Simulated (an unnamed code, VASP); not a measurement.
# AlH3: VASP beside the unnamed code

Wanted: the spread between two codes on one cell, functional and k mesh. The cell is taken from a series of runs on this material, whose earlier steps may have relaxed, scaled, displaced or heated it; both programs get it as it stands.

Method: plane waves, with VASP 6.6.1 beside it; PBE0, in the unnamed code.

**1. Starting point**

It takes space group Fd-3m (No. 227, cubic). The conventional cell has a = 8.979 Å, b = 8.979 Å, c = 8.979 Å, α = 90.00°, β = 90.00°, γ = 90.00°. Nearest to Al lie 6 H at 1.71 Å. H has 2 Al at 1.71 Å nearest. Farther neighbours are not listed.

Structure file:

```xyz
16
Lattice="0.0000 4.4894 4.4894 4.4894 0.0000 4.4894 4.4894 4.4894 0.0000" Properties=species:S:1:pos:R:3 pbc="T T T"
Al    1.1223    3.3670    3.3670
Al    3.3670    1.1223    3.3670
Al    3.3670    3.3670    1.1223
Al    1.1223    1.1223    1.1223
H     4.4894    4.4894    7.2287
H     4.4894    4.4894    1.7500
H     4.4894    7.2287    4.4894
H     4.4894    1.7500    4.4894
H     7.2287    4.4894    4.4894
H     1.7500    4.4894    4.4894
H     2.2447    2.2447    3.9947
H     2.2447    2.2447    0.4946
H     2.2447    3.9947    2.2447
H     2.2447    0.4946    2.2447
H     3.9947    2.2447    2.2447
H     0.4946    2.2447    2.2447
```

**2. VASP: single point, PBE0**

A single point takes one fixed geometry, so differences don't come from the geometry; what else differs is listed under the comparison.

Lines of VASP's logs that name or quote its potential files are left out.

The run reads the wave functions of an earlier VASP run, which isn't shown here.

Input file INCAR:

```
SYSTEM = AlH3
PREC = Accurate
ENCUT = 400
EDIFF = 1E-06
NELM = 100
ISMEAR = 0
SIGMA = 0.01
LREAL = .FALSE.
ALGO = Normal
LHFCALC = .TRUE.
AEXX = 0.25
GGA = PE
LASPH = .TRUE.
NBANDS = 28
PRECFOCK = Fast
LORBIT = 11
LWAVE = .FALSE.
LCHARG = .FALSE.
ISIF = 2
```

Input file POSCAR:

```
AlH3
1.0
    0.0000000000      4.4893505500      4.4893505500
    4.4893505500      0.0000000000      4.4893505500
    4.4893505500      4.4893505500      0.0000000000
Al H
4 12
Direct
    0.6250000000      0.1250000000      0.1250000000
    0.1250000000      0.6250000000      0.1250000000
    0.1250000000      0.1250000000      0.6250000000
    0.1250000000      0.1250000000      0.1250000000
    0.8050904100      0.8050904100      0.1949095900
    0.1949095900      0.1949095900      0.8050904100
    0.8050904100      0.1949095900      0.8050904100
    0.1949095900      0.8050904100      0.1949095900
    0.1949095900      0.8050904100      0.8050904100
    0.8050904100      0.1949095900      0.1949095900
    0.4449095900      0.4449095900      0.0550904100
    0.0550904100      0.0550904100      0.4449095900
    0.4449095900      0.0550904100      0.4449095900
    0.0550904100      0.4449095900      0.0550904100
    0.0550904100      0.4449095900      0.4449095900
    0.4449095900      0.0550904100      0.0550904100
```

Input file KPOINTS:

```
Automatic mesh
0
Gamma
4 4 4
0 0 0
```

Potentials, in the order of the species: Al and H (PBE family, release 64).

The run is started by

```bash
$ export OMP_NUM_THREADS=3
$ mpirun -np 1 vasp_std
```

Numbers of over 12 decimals in the logs are rounded to 6 here.

The log of the run:

```text
[banner, memory and clock lines left out]
running    1 mpi-ranks, on    1 nodes
 distrk:  each k-point on    1 cores,    1 groups
 distr:  one band on    1 cores,    1 groups
 Offloading initialized ...    1 GPUs detected
 POSCAR found type information on POSCAR AlH
 POSCAR found :  2 types and      16 ions
 LDA part: xc-table for (Slater+PW92), standard interpolation
 found WAVECAR, reading the header
 POSCAR, INCAR and KPOINTS ok, starting setup
 FFT: planning ... GRIDC
 FFT: planning ... GRID_SOFT
 FFT: planning ... GRID
 reading WAVECAR
 the WAVECAR file was read successfully
 initial charge from wavefunction
 entering main loop
       N       E                     dE             d eps       ncg     rms          rms(c)
DAV:   1    -0.671476333628E+02   -0.67148E+02   -0.16340E+00   632   0.449E+00    0.161E+01
DAV:   2    -0.671663303926E+02   -0.18697E-01   -0.56823E-02   544   0.956E-01    0.109E+01
DAV:   3    -0.671645828215E+02    0.17476E-02   -0.34770E-03   588   0.237E-01    0.720E+00
DAV:   4    -0.671636873047E+02    0.89552E-03   -0.50844E-04   516   0.855E-02    0.428E+00
DAV:   5    -0.671634211341E+02    0.26617E-03   -0.21407E-04   512   0.549E-02    0.253E+00
DAV:   6    -0.671633453598E+02    0.75774E-04   -0.61032E-05   528   0.299E-02    0.150E+00
DAV:   7    -0.671633225468E+02    0.22813E-04   -0.15402E-05   516   0.152E-02    0.884E-01
DAV:   8    -0.671633156397E+02    0.69071E-05   -0.40653E-06   508   0.781E-03    0.520E-01
DAV:   9    -0.671633137295E+02    0.19103E-05   -0.10584E-06   312   0.427E-03    0.307E-01
DAV:  10    -0.671633133683E+02    0.36114E-06   -0.55051E-07   268   0.332E-03
   1 F= -.67163313E+02 E0= -.67163313E+02  d E =-.612929E-57
```

From OUTCAR (step 2):

```text
ion  position               nearest neighbor table
   1  0.625  0.125  0.125-   5 1.71   7 1.71  10 1.71  11 1.71  13 1.71  16 1.71   4 3.17   3 3.17
                             2 3.17   2 3.17   3 3.17   4 3.17
   2  0.125  0.625  0.125-   5 1.71   8 1.71   9 1.71  11 1.71  14 1.71  15 1.71   4 3.17   3 3.17
                             1 3.17   3 3.17   4 3.17   1 3.17
   3  0.125  0.125  0.625-   6 1.71   7 1.71   9 1.71  12 1.71  13 1.71  15 1.71   4 3.17   1 3.17
                             2 3.17   4 3.17   2 3.17   1 3.17
   4  0.125  0.125  0.125-   6 1.71   8 1.71  10 1.71  12 1.71  14 1.71  16 1.71   1 3.17   2 3.17
                             3 3.17   3 3.17   2 3.17   1 3.17
   5  0.805  0.805  0.195-   1 1.71   2 1.71
   6  0.195  0.195  0.805-   3 1.71   4 1.71
   7  0.805  0.195  0.805-   1 1.71   3 1.71
   8  0.195  0.805  0.195-   2 1.71   4 1.71
   9  0.195  0.805  0.805-   2 1.71   3 1.71
  10  0.805  0.195  0.195-   1 1.71   4 1.71
  11  0.445  0.445  0.055-   1 1.71   2 1.71
  12  0.055  0.055  0.445-   3 1.71   4 1.71
  13  0.445  0.055  0.445-   1 1.71   3 1.71
  14  0.055  0.445  0.055-   2 1.71   4 1.71
  15  0.055  0.445  0.445-   2 1.71   3 1.71
  16  0.445  0.055  0.055-   1 1.71   4 1.71

  LATTYP: Found a face centered cubic cell.
 ALAT       =     8.9787011000

 Subroutine GETGRP returns: Found 48 space group operations
 (whereof 24 operations were pure point group operations)

The static configuration has the point symmetry T_d .
 The point group associated with its full space group is O_h .

 Found      8 irreducible k-points:

   k-points           NKPTS =      8   k-points in BZ     NKDIM =     64   number of bands    NBANDS=     28

   dimension x,y,z NGX =    42 NGY =   42 NGZ =   42
   dimension x,y,z NGXF=    84 NGYF=   84 NGZF=   84

   ENCUT  =  400.0 eV  29.40 Ry    5.42 a.u.  10.35 10.35 10.35*2*pi/ulx,y,z

   NELECT =      24.0000    total number of electrons

 k-points in reciprocal lattice and weights: Automatic mesh
   0.00000000  0.00000000  0.00000000       0.016
   0.25000000  0.00000000  0.00000000       0.125
   0.50000000  0.00000000  0.00000000       0.063
   0.25000000  0.25000000  0.00000000       0.094
   0.50000000  0.25000000  0.00000000       0.375
  -0.25000000  0.25000000  0.00000000       0.188
   0.50000000  0.50000000  0.00000000       0.047
  -0.25000000  0.50000000  0.25000000       0.094

  exchange ACFDT corr.  =         0.00000000  see jH, gK, PRB 81, 115126

 average (electrostatic) potential at core
       1 -75.1291       2 -75.1291       3 -75.1291       4 -75.1291       5 -30.8393
       6 -30.8393       7 -30.8393       8 -30.8393       9 -30.8393      10 -30.8393
      11 -30.8393      12 -30.8393      13 -30.8393      14 -30.8393      15 -30.8393
      16 -30.8393

 E-fermi :  -1.2384

 k-point     1 :       0.0000    0.0000    0.0000
  band No.  band energies     occupation
    ...
      8      -5.6430      2.00000
      9      -5.2038      2.00000
     10      -5.2038      2.00000
     11      -1.3494      2.00000
     12      -1.3494      2.00000
     13       3.9008      0.00000
     14       5.4203      0.00000
     15       5.4203      0.00000
     16       5.4203      0.00000
     17       7.6384      0.00000
    ...

 k-point     2 :       0.2500    0.0000    0.0000
  band No.  band energies     occupation
    ...
      8      -4.6555      2.00000
      9      -4.6555      2.00000
     10      -4.2809      2.00000
     11      -1.8479      2.00000
     12      -1.8479      2.00000
     13       4.4784      0.00000
     14       4.9656      0.00000
     15       5.8562      0.00000
     16       5.9996      0.00000
     17       5.9996      0.00000
    ...

 k-point     3 :       0.5000    0.0000    0.0000
  band No.  band energies     occupation
    ...
      8      -3.6770      2.00000
      9      -3.6770      2.00000
     10      -3.2109      2.00000
     11      -2.7306      2.00000
     12      -2.7306      2.00000
     13       4.0848      0.00000
     14       4.9003      0.00000
     15       5.8995      0.00000
     16       5.8995      0.00000
     17       5.9556      0.00000
    ...

  Total       -0.2191203     -0.2191203     -0.2191203      0.0000000      0.0000000     -0.0000000
  in kB       -1.9400489     -1.9400489     -1.9400489      0.0000000      0.0000000     -0.0000000
  external PRESSURE =      -1.9400489 kB  Pullay stress =       0.0000000 kB

  energy-cutoff  :      400.00
  volume of cell :      180.96
      direct lattice vectors                 reciprocal lattice vectors
     0.000000000  4.489350550  4.489350550    -0.111374684  0.111374684  0.111374684
     4.489350550  0.000000000  4.489350550     0.111374684 -0.111374684  0.111374684
     4.489350550  4.489350550  0.000000000     0.111374684  0.111374684 -0.111374684

 POSITION                                       TOTAL-FORCE (eV/Angst)
 -----------------------------------------------------------------------------------
      1.12234      3.36701      3.36701         0.000000     -0.000000     -0.000000
      3.36701      1.12234      3.36701         0.000000     -0.000000     -0.000000
      3.36701      3.36701      1.12234         0.000000     -0.000000     -0.000000
      1.12234      1.12234      1.12234         0.000000     -0.000000     -0.000000
      4.48935      4.48935      7.22867         0.000000     -0.000000     -0.027486
      4.48935      4.48935      1.75003         0.000000     -0.000000      0.027486
      4.48935      7.22867      4.48935         0.000000     -0.027486     -0.000000
      4.48935      1.75003      4.48935         0.000000      0.027486     -0.000000
      7.22867      4.48935      4.48935        -0.027486     -0.000000     -0.000000
      1.75003      4.48935      4.48935         0.027486     -0.000000     -0.000000
      2.24468      2.24468      3.99471         0.000000     -0.000000      0.027486
      2.24468      2.24468      0.49464         0.000000     -0.000000     -0.027486
      2.24468      3.99471      2.24468         0.000000      0.027486     -0.000000
      2.24468      0.49464      2.24468         0.000000     -0.027486     -0.000000
      3.99471      2.24468      2.24468         0.027486     -0.000000     -0.000000
      0.49464      2.24468      2.24468        -0.027486     -0.000000     -0.000000
 -----------------------------------------------------------------------------------
    total drift:                                0.000000      0.000001     -0.000000

  FREE ENERGIE OF THE ION-ELECTRON SYSTEM (eV)
  ---------------------------------------------------
  free  energy   TOTEN  =       -67.1633133683 eV

  energy  without entropy=      -67.1633133683  energy(sigma->0) =      -67.16331337

 total charge
# of ion       s       p       d       tot
------------------------------------------
    1        0.399   0.405   0.000   0.804
    2        0.399   0.405   0.000   0.804
    3        0.399   0.405   0.000   0.804
    4        0.399   0.405   0.000   0.804
    5        0.609   0.005   0.000   0.614
    6        0.609   0.005   0.000   0.614
    7        0.609   0.005   0.000   0.614
    8        0.609   0.005   0.000   0.614
    9        0.609   0.005   0.000   0.614
   10        0.609   0.005   0.000   0.614
   11        0.609   0.005   0.000   0.614
   12        0.609   0.005   0.000   0.614
   13        0.609   0.005   0.000   0.614
   14        0.609   0.005   0.000   0.614
   15        0.609   0.005   0.000   0.614
   16        0.609   0.005   0.000   0.614
--------------------------------------------------
tot          8.898   1.684   0.000  10.582

[... 3 further parts left out ...]
```

The run ends at a pressure of -0.19 GPa, with forces up to 0.027 eV/Å.

(Part 1 of 2 ends here.)

[Lines on the potential files, build, host, timing and source positions are cut from VASP's logs without a mark.]

[Logs are printed without paths, hosts, clocks, repeated set-up lines and the standing remarks that a program may print on its own settings, such as how far it seeks lower states.]

[Hosts, paths, dates, database ids (printed as entryN), source tags and the programs' standing remarks are cut or masked in the printed files.]

[VASP runs that did not converge can be left out without a line of their own.]
